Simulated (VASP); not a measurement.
# DySb (Fm-3m) in VASP: notebook

DySb is run at these levels: LDA, PBEsol; tasks: single point.

Program: VASP 6.6.1. These are calculated values, not measurements. Logs are shortened: lines on timing, memory, paths and dates and some standing lists are left out, and cuts for length are marked.

### 1 The cell of the first run

The structure is cubic, space group Fm-3m (No. 225). The conventional cell has a = 6.153 Å, b = 6.153 Å, c = 6.153 Å, α = 90.00°, β = 90.00°, γ = 90.00°. Within 4.0 Å of Dy (site symmetry m-3m) lie 6 Sb at 3.08 Å. Within 4.0 Å of Sb (site symmetry m-3m) lie 6 Dy at 3.08 Å.

### 2 Single point, LDA, collinear spin, ferromagnetic start

File INCAR:

```
SYSTEM = DySb
ALGO = Normal
EDIFF = 1E-6
ENCUT = 520
GGA = CA
ISIF = 2
ISMEAR = -1
ISPIN = 2
LASPH = .TRUE.
LCHARG = .FALSE.
LMAXMIX = 6
LORBIT = 11
LREAL = .FALSE.
LWAVE = .FALSE.
MAGMOM = 5 0
NBANDS = 24
NELM = 150
PREC = Accurate
SIGMA = 0.05
```

File KPOINTS:

```
k-points
0
G
  12 12 12
  0 0 0
```

File POSCAR:

```
DySb
1.0
    0.0000000000      3.0765000000      3.0765000000
    3.0765000000      0.0000000000      3.0765000000
    3.0765000000      3.0765000000      0.0000000000
Dy Sb
1 1
Direct
    0.0000000000      0.0000000000      0.0000000000
    0.5000000000      0.5000000000      0.5000000000
```

Potentials or basis: VASP PAW PBE potentials, release 64 (Dy, Sb).

Command:

```bash
cat potpaw_PBE.64/Dy/POTCAR potpaw_PBE.64/Sb/POTCAR > POTCAR
mpirun -np 1 vasp_std > vasp.out
```

OUTCAR:

```text
SYSTEM = DySb
   EDIFF = 1E-6
   ENCUT = 520
   GGA = CA
   ISIF = 2
   ISMEAR = -1
   ISPIN = 2
   LASPH = .TRUE.
   LORBIT = 11
   LREAL = .FALSE.
   NELM = 150
   PREC = Accurate

 ion  position               nearest neighbor table
   1  0.000  0.000  0.000-   2 3.08   2 3.08   2 3.08   2 3.08   2 3.08   2 3.08
   2  0.500  0.500  0.500-   1 3.08   1 3.08   1 3.08   1 3.08   1 3.08   1 3.08

  LATTYP: Found a face centered cubic cell.
 ALAT       =     6.1530000000

  Lattice vectors:

 A1 = (   0.0000000000,   3.0765000000,   3.0765000000)
 A2 = (   3.0765000000,   0.0000000000,   3.0765000000)
 A3 = (   3.0765000000,   3.0765000000,   0.0000000000)

Analysis of symmetry for initial positions (statically):
=====================================================================
 Subroutine PRICEL returns:
 Original cell was already a primitive cell.

 Routine SETGRP: Setting up the symmetry group for a
 face centered cubic supercell.

 Subroutine GETGRP returns: Found 48 space group operations
 (whereof 48 operations were pure point group operations)
 out of a pool of 48 trial point group operations.

The static configuration has the point symmetry O_h .

Analysis of symmetry for dynamics (positions and initial velocities):
=====================================================================
 Subroutine PRICEL returns:
 Original cell was already a primitive cell.

 Routine SETGRP: Setting up the symmetry group for a
 face centered cubic supercell.

 Subroutine GETGRP returns: Found 48 space group operations
 (whereof 48 operations were pure point group operations)
 out of a pool of 48 trial point group operations.

The dynamic configuration has the point symmetry O_h .

Analysis of structural, dynamic, and magnetic symmetry:
=====================================================================
 Subroutine PRICEL returns:
 Original cell was already a primitive cell.

 Routine SETGRP: Setting up the symmetry group for a
 face centered cubic supercell.

 Subroutine GETGRP returns: Found 48 space group operations
 (whereof 48 operations were pure point group operations)
 out of a pool of 48 trial point group operations.

The overall configuration has the point symmetry O_h .

 Subroutine INISYM returns: Found 48 space group operations
 (whereof 48 operations are pure point group operations),
 and found     1 'primitive' translations

[... 116 lines left out ...]
  Fermi-wavevector in a.u.,A,eV,Ry     =   1.234965  2.333745 20.750763  1.525138
  Thomas-Fermi vector in A             =   2.369634
   LORBIT       =     11    0 simple, 1 ext, 2 COOP (PROOUT), +10 PAW based schemes
   GGA     = CA    functional components
   LHFCALC =     F    Hartree Fock is set to
   AEXX    =    0.0000 exact exchange contribution
   IVDW    =     0    specifies the selected vdW correction
   LEPSILON=     F    determine dielectric tensor
   LRPA    =     F    only Hartree local field effects (RPA)
 spin polarized calculation
  energy-cutoff  :      520.00
  volume of cell :       58.24
 maximum number of plane-waves:      1592
   NGX = 17   NGY = 17   NGZ = 17

 number of electron      25.0000008 magnetization       4.8162247

 Free energy of the ion-electron system (eV)
  ---------------------------------------------------
  ext. energy  EPLUGINS =         0.00000000
  ---------------------------------------------------
  free energy    TOTEN  =       -14.95564703 eV

  energy without entropy =      -14.85640219  energy(sigma->0) =      -14.90602461

 E-fermi :   4.2590     XC(G=0): -10.3025

 val. band max:        4.2585204489   @ k =   0.4167   0.3333   0.0000
 cond. band min:       4.2602374247   @ k =  -0.4167   0.1667   0.0000
 fundamental gap:      0.0017169758
 Fermi energy:         4.2589733265

 spin component 1

 k-point     1 :       0.0000    0.0000    0.0000
  band No.  band energies     occupation
      1     -42.3077      1.00000
      2     -18.2363      1.00000
      3     -18.2363      1.00000
      4     -18.2363      1.00000
      5      -5.3622      1.00000
      6       0.7382      1.00000
[... 637 lines left out ...]
     23      13.4939      0.00000
     24      14.1788      0.00000

 [... further k-points ...]

 spin component 2

 k-point     1 :       0.0000    0.0000    0.0000
  band No.  band energies     occupation
      1     -40.4019      1.00000
      2     -16.8515      1.00000
      3     -16.8515      1.00000
      4     -16.8515      1.00000
      5      -5.2943      1.00000
      6       4.0222      0.99129
[... 637 lines left out ...]
     23      13.8714      0.00000
     24      14.4921      0.00000

 [... further k-points ...]

------------------------ aborting loop because EDIFF is reached ----------------------------------------

  FORCE on cell =-STRESS in cart. coord.  units (eV):
  Direction    XX          YY          ZZ          XY          YZ          ZX
  --------------------------------------------------------------------------------------
  -------------------------------------------------------------------------------------
  Total       -0.7060848     -0.7060848     -0.7060848     -0.0000000      0.0000000     -0.0000000
  in kB      -19.4252540    -19.4252540    -19.4252540     -0.0000000      0.0000000     -0.0000000
  external PRESSURE =     -19.4252540 kB  Pullay stress =       0.0000000 kB

 VOLUME and BASIS-vectors are now :
 -----------------------------------------------------------------------------
  energy-cutoff  :      520.00
  volume of cell :       58.24
      direct lattice vectors                 reciprocal lattice vectors
     0.000000000  3.076500000  3.076500000    -0.162522347  0.162522347  0.162522347
     3.076500000  0.000000000  3.076500000     0.162522347 -0.162522347  0.162522347
     3.076500000  3.076500000  0.000000000     0.162522347  0.162522347 -0.162522347

 POSITION                                       TOTAL-FORCE (eV/Angst)
 -----------------------------------------------------------------------------------
      0.00000      0.00000      0.00000         0.000000     -0.000000      0.000000
      3.07650      3.07650      3.07650        -0.000000      0.000000     -0.000000
 -----------------------------------------------------------------------------------
    total drift:                                0.000000     -0.000000     -0.000000

  FREE ENERGIE OF THE ION-ELECTRON SYSTEM (eV)
  ---------------------------------------------------
  free  energy   TOTEN  =       -14.9556470316 eV

  energy  without entropy=      -14.8564021853  energy(sigma->0) =      -14.90602461

 total charge

# of ion       s       p       d       f       tot
--------------------------------------------------
    1        2.088   5.809   0.547   9.232  17.676
    2        1.137   1.438   0.013   0.000   2.588
--------------------------------------------------
tot          3.226   7.247   0.560   9.232  20.264

 magnetization (x)

# of ion       s       p       d       f       tot
--------------------------------------------------
    1        0.005  -0.049   0.055   4.647   4.658
    2       -0.003   0.007   0.001   0.000   0.006
--------------------------------------------------
tot          0.002  -0.041   0.056   4.647   4.664
```

stdout:

```text
POSCAR found type information on POSCAR DySb
 POSCAR found :  2 types and       2 ions
 scaLAPACK will be used
 -----------------------------------------------------------------------------
|                                                                             |
|                                                                             |
|     You enforced a specific xc type in the INCAR file but a different       |
|     I HOPE YOU KNOW WHAT YOU ARE DOING!                                     |
|                                                                             |
 -----------------------------------------------------------------------------

 LDA part: xc-table for (Slater(with rela. corr.)+CA(PZ))
 , standard interpolation
 POSCAR, INCAR and KPOINTS ok, starting setup
 FFT: planning ... GRIDC
 FFT: planning ... GRID_SOFT
 FFT: planning ... GRID
 WAVECAR not read
 entering main loop
```

It took 2.5 min on 1 thread of Intel Xeon 6975P-C (Granite Rapids), shared host; peak memory 0.29 GiB.

What came out:

| Property | Result |
| --- | --- |
| Free energy | -14.9556 eV |
| Pressure | -1.9 GPa |
| Net moment | 4.82 μB per cell |
| Site moments | Dy +4.66; Sb +0.01 μB |
| Valence electrons inside the program's atomic spheres | Dy 17.68; Sb 2.59 |

Levels at points of the mesh, in eV from the Fermi level:
Spin up:
| k point | band 12 | band 13 | band 14 | band 15 | band 16 | band 17 | band 18 | band 19 |
| --- | --- | --- | --- | --- | --- | --- | --- | --- |
| (0.00, 0.00, 0.00) | -2.98 | 1.35 | 1.35 | 1.35 | 1.65 | 1.65 | 1.65 | 2.40 |
| (0.50, 0.00, 0.00) | -3.01 | -2.97 | -1.41 | -1.41 | 3.72 | 3.72 | 3.85 | 4.03 |
| (0.50, 0.50, 0.00) | -3.01 | -2.36 | -0.12 | -0.12 | -0.02 | 3.14 | 3.36 | 4.52 |
Spin down:
```csv
k point,band 6,band 7,band 8,band 9,band 10,band 11,band 12,band 13,band 14,band 15
"(0.00, 0.00, 0.00)",-0.24,-0.24,-0.24,-0.02,-0.02,-0.02,0.28,1.80,1.80,1.80
"(0.50, 0.00, 0.00)",-3.81,-1.25,-1.25,-0.09,-0.09,-0.02,0.14,0.19,0.19,0.35
"(0.50, 0.50, 0.00)",-2.20,-0.62,-0.62,-0.08,0.07,0.07,0.17,0.21,0.37,0.64
```

Caveat: the magnetic or orbital state may not be the lowest; the PAW data sets were made with another functional, which shifts forces and pressure a little; spin-orbit coupling is left out, which moves the levels of the heavy elements; semilocal functionals describe open f shells poorly, which spoils levels, moments and volumes. The state reached can hang on the start; a lower one may exist.

### 3 Single point, PBEsol, collinear spin, ferromagnetic start

File INCAR:

```
PREC = Accurate
ENCUT = 520
EDIFF = 1E-6
ISMEAR = -1
SIGMA = 0.05
LREAL = F
LASPH = T
NELM = 150
ALGO = Normal
ISIF = 2
LWAVE = F
LCHARG = T
ISPIN = 2
MAGMOM = 5 0
LORBIT = 11
LMAXMIX = 6
GGA = PS
LELF = T
LVHAR = T
NBANDS = 24
```

File KPOINTS:

```
regular mesh
0
Gamma
  12 12 12
```

POSCAR is that of step 2.

Potentials or basis: VASP PAW PBE potentials, release 64 (Dy, Sb).

Command:

```bash
cat potpaw_PBE.64/Dy/POTCAR potpaw_PBE.64/Sb/POTCAR > POTCAR
mpirun -np 1 vasp_std > vasp.out
```

It took 3.1 min on 1 thread of Intel Xeon 6975P-C (Granite Rapids), shared host; peak memory 0.34 GiB.

Results (log left out):

| Item | Value |
| --- | --- |
| Free energy | -14.8574 eV |
| Pressure | -0.1 GPa |
| Net moment | 4.79 μB per cell |
| Site moments | Dy +4.68; Sb -0.01 μB |
| Valence electrons inside the program's atomic spheres | Dy 17.67; Sb 2.57 |

Levels at points of the mesh, in eV from the Fermi level:
Spin up:
```tsv
k point	band 12	band 13	band 14	band 15	band 16	band 17	band 18	band 19
(0.00, 0.00, 0.00)	-2.93	1.41	1.41	1.41	1.73	1.73	1.73	2.45
(0.50, 0.00, 0.00)	-2.97	-2.93	-1.34	-1.34	3.83	3.83	3.94	4.00
(0.50, 0.50, 0.00)	-2.97	-2.36	-0.08	-0.08	0.02	3.18	3.41	4.64
```
Spin down:
```
           k point  band 7  band 8  band 9  band 10  band 11  band 12  band 13  band 14
(0.00, 0.00, 0.00)   -0.04   -0.04    0.01     0.01     0.01     0.72     1.93     1.93
(0.50, 0.00, 0.00)   -1.20   -1.20   -0.11    -0.11    -0.04     0.45     0.51     0.51
(0.50, 0.50, 0.00)   -0.58   -0.58   -0.10     0.18     0.18     0.26     0.49     0.81
```

Caveat: the magnetic or orbital state may not be the lowest; the PAW data sets were made with another functional, which shifts forces and pressure a little; spin-orbit coupling is left out, which moves the levels of the heavy elements; semilocal functionals describe open f shells poorly, which spoils levels, moments and volumes. The state reached can hang on the start; a lower one may exist.
